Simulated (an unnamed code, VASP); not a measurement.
**Cross-check of PtS2 between VASP and the unnamed code**

One calculation is typed for both programs; each brings its own data sets. How far apart do they land? The cell is taken from a series of runs on this material, whose earlier steps may have relaxed, scaled, displaced or heated it; both programs get it as it stands.

Program: the unnamed code. Level of theory: plane waves, with VASP 6.6.1 beside it; PBEsol. Results are calculated unless marked as measured.

## (1) Starting point

The cell holds 3 atoms: 2 S and 1 Pt. Its edges and angles: a = 3.649 Å, b = 3.649 Å, c = 17.288 Å, α = 90.0°, β = 90.0°, γ = 120.0°. It derives from PtS2. As first built, before any earlier steps moved the atoms or strained the cell (in the runner's words): kind sheets cut from a layered crystal; sheets 1; series ['strain PtS2', 3, 'biaxial strain (%)']. Vacuum lies along c.

Structure file:

```
S Pt
1.0
     3.64950    0.00000    0.00000
    -1.82475    3.16056    0.00000
     0.00000    0.00000   17.28762
S Pt
2 1
Cartesian
  0.0000 2.1070 9.7937
  1.8247 1.0535 7.4939
  0.0000 0.0000 8.6438
```

## (2) VASP: single point, PBEsol

A single point takes one fixed geometry, so differences don't come from the geometry; what else differs is listed under the comparison.

Lines of VASP's logs that name or quote its potential files are left out.

File INCAR:

```
SYSTEM = PtS2
PREC = Accurate
ENCUT = 400
EDIFF = 1E-06
NELM = 120
ISMEAR = -1
SIGMA = 0.02
LREAL = .FALSE.
ALGO = Normal
GGA = PS
NBANDS = 17
LASPH = .TRUE.
LORBIT = 11
LWAVE = .FALSE.
LCHARG = .FALSE.
ISIF = 2
GGA_COMPAT = .FALSE.
EFERMI = MIDGAP
```

File POSCAR:

```
PtS2
1.0
    3.6494960002      0.0000000000      0.0000000000
   -1.8247480001      3.1605562472      0.0000000000
    0.0000000000      0.0000000000     17.2876152000
S Pt
2 1
Direct
    0.3333333333      0.6666666667      0.5665153229
    0.6666666667      0.3333333333      0.4334846771
    0.0000000000      0.0000000000      0.5000000000
```

File KPOINTS:

```
Automatic mesh
0
Gamma
12 12 1
0 0 0
```

PAW data sets: S and Pt (PBE family, release 64).

Started as:

```
> mpirun -np 1 vasp_std
```

Numbers of over 12 decimals in the logs are rounded to 6 here.

The program printed:

```text
[banner, memory and clock lines left out]
running    1 mpi-ranks, on    1 nodes
 distrk:  each k-point on    1 cores,    1 groups
 distr:  one band on    1 cores,    1 groups

 POSCAR found type information on POSCAR S Pt
 POSCAR found :  2 types and       3 ions
|                                                                             |
|               ----> ADVICE to this user running VASP <----                  |
|                                                                             |
|     You enforced a specific xc type in the INCAR file but a different       |
|     [... a line on the potential file left out ...]
|     I HOPE YOU KNOW WHAT YOU ARE DOING!                                     |
|                                                                             |

 LDA part: xc-table for (Slater+PW92), standard interpolation
 POSCAR, INCAR and KPOINTS ok, starting setup
 FFT: planning ... GRIDC
 FFT: planning ... GRID_SOFT
 FFT: planning ... GRID
 WAVECAR not read
 entering main loop
       N       E                     dE             d eps       ncg     rms          rms(c)
DAV:   1     0.138102931160E+03    0.13810E+03   -0.71812E+03   646   0.804E+02
DAV:   2    -0.562529612457E+01   -0.14373E+03   -0.13779E+03   911   0.168E+02
DAV:   3    -0.180139875008E+02   -0.12389E+02   -0.12281E+02   789   0.612E+01
DAV:   4    -0.182560478229E+02   -0.24206E+00   -0.24181E+00   886   0.963E+00
DAV:   5    -0.182611261246E+02   -0.50783E-02   -0.50777E-02   922   0.134E+00    0.171E+01
DAV:   6    -0.171474276761E+02    0.11137E+01   -0.78731E+00   769   0.256E+01    0.110E+01
DAV:   7    -0.169198041858E+02    0.22762E+00   -0.19930E+00   723   0.138E+01    0.448E+00
DAV:   8    -0.168641944889E+02    0.55610E-01   -0.14917E-01   868   0.342E+00    0.985E-01
DAV:   9    -0.168581111227E+02    0.60834E-02   -0.26546E-02   786   0.144E+00    0.280E-01
DAV:  10    -0.168583635979E+02   -0.25248E-03   -0.20401E-03   861   0.311E-01    0.254E-01
DAV:  11    -0.168586915921E+02   -0.32799E-03   -0.99296E-04   827   0.291E-01    0.163E-01
DAV:  12    -0.168585727356E+02    0.11886E-03   -0.46581E-04   829   0.211E-01    0.146E-01
DAV:  13    -0.168585400357E+02    0.32700E-04   -0.57352E-05   906   0.447E-02    0.748E-02
DAV:  14    -0.168585355224E+02    0.45133E-05   -0.79067E-06   830   0.143E-02    0.455E-02
DAV:  15    -0.168585343525E+02    0.11699E-05   -0.23362E-06   681   0.775E-03    0.239E-02
DAV:  16    -0.168585358742E+02   -0.15217E-05   -0.75173E-06   827   0.136E-02    0.652E-03
DAV:  17    -0.168585360500E+02   -0.17581E-06   -0.16644E-07   739   0.271E-03
   1 F= -.16858536E+02 E0= -.16858536E+02  d E =-.100024E-17
```

From OUTCAR (step 2):

```text
ion  position               nearest neighbor table
   1  0.333  0.667  0.567-   3 2.40   3 2.40   3 2.40
   2  0.667  0.333  0.433-   3 2.40   3 2.40   3 2.40
   3  0.000  0.000  0.500-   1 2.40   2 2.40   2 2.40   1 2.40   2 2.40   1 2.40

  LATTYP: Found a hexagonal cell.
 ALAT       =     3.6494960002
 C/A-ratio  =     4.7369870248

 Subroutine GETGRP returns: Found 12 space group operations
 (whereof 12 operations were pure point group operations)

The static configuration has the point symmetry D_3d.

 Found     19 irreducible k-points:

   k-points           NKPTS =     19   k-points in BZ     NKDIM =     19   number of bands    NBANDS=     17

   dimension x,y,z NGX =    24 NGY =   24 NGZ =  120
   dimension x,y,z NGXF=    48 NGYF=   48 NGZF=  240

   ENCUT  =  400.0 eV  29.40 Ry    5.42 a.u.   5.95  5.95 28.19*2*pi/ulx,y,z

   NELECT =      22.0000    total number of electrons

 k-points in reciprocal lattice and weights: Automatic mesh
   0.00000000  0.00000000  0.00000000       0.007
   0.08333333 -0.00000000  0.00000000       0.042
   0.16666667  0.00000000  0.00000000       0.042
   0.25000000  0.00000000  0.00000000       0.042
   0.33333333  0.00000000  0.00000000       0.042
   0.41666667 -0.00000000  0.00000000       0.042
   0.50000000  0.00000000  0.00000000       0.021
   0.08333333  0.08333333  0.00000000       0.042
   0.16666667  0.08333333  0.00000000       0.083
[...]
0.33333333  0.25000000  0.00000000       0.083
   0.33333333  0.33333333  0.00000000       0.014

 average (electrostatic) potential at core
       1 -94.2246       2 -94.2246       3 -76.9806

 E-fermi :  -2.1310

 k-point     1 :       0.0000    0.0000    0.0000
  band No.  band energies     occupation
    ...
      7      -5.9108      2.00000
      8      -3.6337      2.00000
      9      -3.5823      2.00000
     10      -3.4519      2.00000
     11      -3.4519      2.00000
     12       0.1769      0.00000
     13       0.1769      0.00000
     14       2.3615      0.00000
     15       2.6960      0.00000
     16       3.2492      0.00000
    ...

 k-point     2 :       0.0833   -0.0000    0.0000
  band No.  band energies     occupation
    ...
      7      -5.9845      2.00000
      8      -4.1749      2.00000
      9      -3.4381      2.00000
     10      -3.4204      2.00000
     11      -3.1323      2.00000
     12      -0.2504      0.00000
     13       0.0545      0.00000
     14       2.5754      0.00000
     15       2.9695      0.00000
     16       3.4606      0.00000
    ...

 k-point     3 :       0.1667    0.0000    0.0000
  band No.  band energies     occupation
    ...
      7      -6.1414      2.00000
      8      -4.7418      2.00000
      9      -3.4299      2.00000
     10      -3.1202      2.00000
     11      -3.0717      2.00000
     12      -1.0160      0.00000
     13      -0.1672      0.00000
     14       3.0751      0.00000
     15       3.3877      0.00000
     16       3.5231      0.00000
    ...

  Total       -2.4937988     -2.4937988     -0.0147272      0.0000000      0.0000000      0.0000000
  in kB      -20.0373596    -20.0373596     -0.1183312      0.0000000      0.0000000      0.0000000
  external PRESSURE =     -13.3976835 kB  Pullay stress =       0.0000000 kB

  energy-cutoff  :      400.00
  volume of cell :      199.40
      direct lattice vectors                 reciprocal lattice vectors
     3.649496000  0.000000000  0.000000000     0.274010439  0.158200001  0.000000000
    -1.824748000  3.160556247  0.000000000     0.000000000  0.316400001  0.000000000
     0.000000000  0.000000000 17.287615200     0.000000000  0.000000000  0.057844878

 POSITION                                       TOTAL-FORCE (eV/Angst)
 -----------------------------------------------------------------------------------
     -0.00000      2.10704      9.79370         0.000000     -0.000000      0.003085
      1.82475      1.05352      7.49392        -0.000000      0.000000     -0.003085
      0.00000      0.00000      8.64381         0.000000      0.000000      0.000000
 -----------------------------------------------------------------------------------
    total drift:                               -0.000000     -0.000000     -0.000000

  FREE ENERGIE OF THE ION-ELECTRON SYSTEM (eV)
  ---------------------------------------------------
  free  energy   TOTEN  =       -16.8585360500 eV

  energy  without entropy=      -16.8585360500  energy(sigma->0) =      -16.85853605

 total charge
# of ion       s       p       d       tot
------------------------------------------
    1        1.353   2.247   0.000   3.600
    2        1.353   2.247   0.000   3.600
    3        0.684   0.763   7.962   9.409
--------------------------------------------------
tot          3.391   5.257   7.962  16.609

[... 3 further parts left out ...]
```

## (3) the unnamed code: single point, PBEsol

The unnamed code runs on its PAW soft_1 files.

The same cell, functional, mesh and smearing now go to the unnamed code, which takes its cutoff from its data sets.

File input.yaml:

```yaml
crystal:
  lattice:
    - [3.6494960002, 0.0, 0.0]
    - [-1.8247480001, 3.1605562472, 0.0]
    - [0.0, 0.0, 17.2876152]
  atoms:
    - { symbol: S, position: [0.3333333333, 0.6666666667, 0.5665153229] }
    - { symbol: Pt, position: [0.0, 0.0, 0.5] }
    - { symbol: S, position: [0.6666666667, 0.3333333333, 0.4334846771] }
kpoints:
  mp_grid: { grid: [12, 12, 1] }
scf:
  occupations: { method: fermi_dirac, width: 0.02 }
  n_extra_bands: 8
hamiltonian:
  xc: pbesol
  pseudopotentials: { kind: paw, paw: { folder: soft_1 }, xc_functional: pbe }
output:
  forces: true
  write_potential: true
  volumetric_format: []
  dos:
    projected: true
    de: 0.05
    e_range: [-30, 12]
    method: { smearing: { sigma: 0.12, scheme: gaussian } }
  eigenstates:
    kpoints:
      - [0.33333333, 0.33333333, 0.0]
      - [0.31666667, 0.31666667, 0.0]
      - [0.3, 0.3, 0.0]
      - [0.28333333, 0.28333333, 0.0]
      - [0.26666667, 0.26666667, 0.0]
      - [0.25, 0.25, 0.0]
      - [0.23333333, 0.23333333, 0.0]
      - [0.21666667, 0.21666667, 0.0]
      - [0.2, 0.2, 0.0]
      - [0.18333333, 0.18333333, 0.0]
      - [0.16666667, 0.16666667, 0.0]
      - [0.15, 0.15, 0.0]
      - [0.13333333, 0.13333333, 0.0]
      - [0.11666667, 0.11666667, 0.0]
      - [0.1, 0.1, 0.0]
      - [0.08333333, 0.08333333, 0.0]
      - [0.06666667, 0.06666667, 0.0]
      - [0.05, 0.05, 0.0]
      - [0.03333333, 0.03333333, 0.0]
      - [0.01666667, 0.01666667, 0.0]
      - [0.0, 0.0, 0.0]
      - [0.02777778, 0.0, 0.0]
      - [0.05555556, 0.0, 0.0]
      - [0.08333333, 0.0, 0.0]
      - [0.11111111, 0.0, 0.0]
      - [0.13888889, 0.0, 0.0]
      - [0.16666667, 0.0, 0.0]
      - [0.19444444, 0.0, 0.0]
      - [0.22222222, 0.0, 0.0]
      - [0.25, 0.0, 0.0]
      - [0.27777778, 0.0, 0.0]
      - [0.30555556, 0.0, 0.0]
      - [0.33333333, 0.0, 0.0]
      - [0.36111111, 0.0, 0.0]
      - [0.38888889, 0.0, 0.0]
      - [0.41666667, 0.0, 0.0]
      - [0.44444444, 0.0, 0.0]
      - [0.47222222, 0.0, 0.0]
      - [0.5, 0.0, 0.0]
      - [0.48333333, 0.03333333, 0.0]
      - [0.46666667, 0.06666667, 0.0]
      - [0.45, 0.1, 0.0]
      - [0.43333333, 0.13333333, 0.0]
      - [0.41666667, 0.16666667, 0.0]
      - [0.4, 0.2, 0.0]
      - [0.38333333, 0.23333333, 0.0]
      - [0.36666667, 0.26666667, 0.0]
      - [0.35, 0.3, 0.0]
    e_range: [-8.0, 6.0]
    unfold:
      supercell_matrix: [[1, 0, 0], [0, 1, 0], [0, 0, 1]]
      layers:
        axis: 3
        edges: [0.202105, 0.404562, 0.465293, 0.534707, 0.595438, 0.797895]
```

Started as:

```
> dft run input.yaml --threads 4 --pin off --max-ram 11264MiB --backend cpu --events-out ev --progress --plain --runs-dir out
```

The program printed:

```text
scf.n_extra_bands = 8 over 15 filled bands (N_el = 30.0): the run solves 23 bands
Engine: dft, x86_64-unknown-linux-gnu
Pseudopotentials: kind: paw
Pseudopotential: S, paw, valence charge 6, recommended cutoff 420 eV (normal), soft_1/S.paw
Pseudopotential: Pt, paw, valence charge 18, recommended cutoff 420 eV (normal), soft_1/Pt.paw
Functional definition: PBEsol
  exchange = pbesol_x
  correlation = pbesol_c
Crystal: 3 atoms, lattice volume = 199.403 Å³
Basis set: ecut = 420 eV, 3861 PW (Γ), exchange–correlation on 50×50×240 points (8 copies of the dense FFT grid, shifted against one another)
Bands: 23, of which v1, the nominal top of the filled ones, is band 15 counted from 1 (14 counted from 0)
Symmetry: 12 space group operations
Space group: P-3m1 (ITA 164), of the structure as read, at distance tolerance 5.8e-5 Å
k-points: 19 of 144
Non-local potential: S, projectors of the file, l = 0: 2, l = 1: 2, l = 2: 1
Non-local potential: Pt, projectors of the file, l = 0: 3, l = 1: 2, l = 2: 2, l = 3: 1
PAW form: soft (Blöchl's): semilocal exchange-correlation on the pseudo side does not see the compensation charge
PAW frozen core: S, regenerated for the run's functional, and the local potential with it (the file was generated under x = pbe(κ = 0.804, μ = 0.219515), c = pbe(β = 0.066725))
PAW frozen core: Pt, regenerated for the run's functional, and the local potential with it (the file was generated under x = pbe(κ = 0.804, μ = 0.219515), c = pbe(β = 0.066725))
PAW one-centre angular grid: S, 110 points (default); XC on 64 Gauss nodes
PAW one-centre angular grid: Pt, 590 points (default); XC on 64 Gauss nodes
Initial density: superposition of atomic densities (neutral atoms: chi_scale 0, normalization atom)
Initial wavefunctions: pseudopotential atomic-orbital guess
Functional: x = pbesol(κ = 0.804, μ = 0.123457), c = pbesol(β = 0.046)
SCF iter   1: F=—  HF=-14157.683855 eV  |F-HF|=—  |Δ(HF+E_count)|=         —  Δρ=5.42e-2  dr2=7.14e0  ethr=3.10e-3  ⟨swp⟩=10.1  Hψ=3148  notcnv=0
preconditioner: auto → none  [insulator: Δε(μ)=1.688 eV  Ē_g=11.010 eV  σ=0.020 eV  W_gap=1.00  n_scr=16 (ndim 8)  ℏωp=12.3 eV  f_vac=0.665  D(μ)=0.00/eV (n_scr^D=0)  ε∞_Penn≈2.3]
SCF iter   2: F=—  HF=-14158.883063 eV  |F-HF|=—  |Δ(HF+E_count)|=    1.20e0  Δρ=5.62e-2  dr2=1.23e1  ethr=3.10e-3  ⟨swp⟩=4.6  Hψ=1369  notcnv=0  defer=54
SCF iter   3: F=—  HF=-14156.448814 eV  |F-HF|=—  |Δ(HF+E_count)|=    2.43e0  Δρ=1.61e-2  dr2=6.74e-1  ethr=3.10e-3  ⟨swp⟩=3.8  Hψ=1175  notcnv=0  defer=41
SCF iter   4: F=—  HF=-14156.321731 eV  |F-HF|=—  |Δ(HF+E_count)|=   1.27e-1  Δρ=4.80e-3  dr2=6.61e-2  ethr=2.25e-3  ⟨swp⟩=3.2  Hψ=839  notcnv=0  defer=45
SCF iter   5: F=—  HF=-14156.307233 eV  |F-HF|=—  |Δ(HF+E_count)|=   1.45e-2  Δρ=1.70e-3  dr2=9.08e-3  ethr=2.20e-4  ⟨swp⟩=2.8  Hψ=688  notcnv=0  defer=46
SCF iter   6: F=—  HF=-14156.305184 eV  |F-HF|=—  |Δ(HF+E_count)|=   2.05e-3  Δρ=1.65e-4  dr2=1.82e-4  ethr=3.03e-5  ⟨swp⟩=2.6  Hψ=663  notcnv=0  defer=46
SCF iter   7: F=—  HF=-14156.305140 eV  |F-HF|=—  |Δ(HF+E_count)|=   4.39e-5  Δρ=4.78e-5  dr2=4.90e-6  ethr=6.07e-7  ⟨swp⟩=3.2  Hψ=753  notcnv=0  defer=46
SCF iter   8: F=—  HF=-14156.305209 eV  |F-HF|=—  |Δ(HF+E_count)|=   6.82e-5  Δρ=9.86e-6  dr2=1.18e-7  ethr=1.63e-8  ⟨swp⟩=2.4  Hψ=705  notcnv=0  defer=46
SCF iter   9: F=-14156.305209 eV  HF=-14156.305209 eV  |F-HF|=6.14e-9  |Δ(HF+E_count)|=   5.96e-9  Δρ=1.70e-6  dr2=8.80e-9  ethr=3.33e-10  ⟨swp⟩=21.5  Hψ=4010  notcnv=0
SCF 1 converged in 9 iterations: F = -14156.305209 eV  dr2 = 8.80e-9
  greatest PAW one-centre occupation: 1.000 electrons in one spin orbital (limit 2), on the Pt atom at site 1 (counted from 0), in its partial waves of l = 0
NSCF: frozen V_eff on 48 k-points
SCF converged after 9 iterations
Free energy (F): -14156.305209 eV
Harris-Foulkes:  -14156.305209 eV  (|F-HF|=6.14e-9)
Internal energy: -14156.305209 eV  (E = F + TS)
E sigma→0 (E₀):  -14156.305209 eV
Fermi energy:    -0.978418 eV
--- Per-component energies (eV) ---
  E_band       = -673.813537
  E_kinetic    = 803.566231
  E_local      = -16167.116072  (includes V_loc(G=0)·N_el)
  E_nonlocal   = 275.384267
  E_hartree    = 7593.589085
  E_xc         = -405.406273
  E_vxc        = -433.903469  (∫ρ·V_xc dr)
  E_paw        = -10529.811278  (= ΣΔE_a)
  E_vpaw       = -338.916399  (= ΣTr[D̂ρ^β])
  E_aug_tail   = 0.001140  (compensation charges beyond the density's cutoff)
  E_ewald      = 4273.076761
  E_core_change = 0.410930  (= ΣΔE_core)
  E_smearing   = -0.000000  (= −TS)
  E_closure    = 0.000000  (closes the sum)
  Σ components = -14156.305209   (vs F -14156.305209, Δ=0.00e0)
--- Forces (eV/Å), atoms counted from 1 ---
  atom   1  S      0.00000000    -0.00000000     0.01955780
  atom   2  Pt     0.00000000    -0.00000000     0.00000000
  atom   3  S      0.00000000     0.00000000    -0.01955780
  max |Σ_I F_I| component: 3.47e-18 eV/Å
--- Band table (eV; the first three rows and the last of 19) ---
  k-point 0: bands = [... 11 lower, -2.4741, -2.4359, -2.3038, -2.3038, 1.3313, 1.3313, 3.5240, 3.8228, ... 4 higher]
  k-point 1: bands = [... 11 lower, -3.0214, -2.2910, -2.2722, -1.9788, 0.9034, 1.2084, 3.7424, 4.1094, ... 4 higher]
  k-point 2: bands = [... 11 lower, -3.5904, -2.2811, -1.9704, -1.9173, 0.1361, 0.9859, 4.2532, 4.5528, ... 4 higher]
  k-point 18: bands = [... 11 lower, -4.4129, -3.9431, -2.6738, -2.6738, 0.2683, 0.2683, 5.0689, 7.1626, ... 4 higher]
```

The job ended after 3 s (4 threads of Intel Xeon at 2.60GHz (Ice Lake), shared host; peak memory 0.57 GiB).

## (4) Side by side

Known differences besides the potentials themselves: the data sets hold 30 valence electrons in the unnamed code (on its PAW soft_1 files) and 22 in VASP; the cutoff is 420 eV in the unnamed code and 400 eV in VASP; the unnamed code makes its cores anew for this functional, VASP keeps those of its PBE data sets. Total energies have different zeros and are not compared.

Both answers:

| quantity | unnamed code | VASP | difference |
| --- | --- | --- | --- |
| gap on the k mesh (eV) | 1.540 | 1.548 | -0.009 |

The largest component of a force difference here is 16 meV/Å. A gap on the mesh is an upper bound, since the band edges may lie between its points; neither run holds spin-orbit coupling, which can move the band edges of a compound of Pt. Where the cell holds vacuum, a pressure given here is an average over it and none of the material.

## (5) Results

| Item | Value |
| --- | --- |
| difference in gap on the k mesh (single point, PBEsol) | -0.0085 eV |
| r.m.s. force difference (single point, PBEsol) | 7.8 meV/Å |

What this shows: The r.m.s. force difference is 7.8 meV/Å (single point, PBEsol), within the 12 meV/Å picked in this series as the mark of a large difference. The data sets hold unlike numbers of valence electrons (30 in the unnamed code and 22 in VASP), so part of the differences may come from the potentials. 1 further pair of this series is not shown here. How closely two codes agree says nothing of how well the functional describes the real material.

[Lines on the potential files, build, host, timing and source positions are cut from VASP's logs without a mark.]

[Logs are printed without paths, hosts, clocks, repeated set-up lines and the standing remarks that a program may print on its own settings, such as how far it seeks lower states.]

[Hosts, paths, dates, database ids (printed as entryN), source tags and the programs' standing remarks are cut or masked in the printed files.]

[VASP runs that did not converge can be left out without a line of their own.]
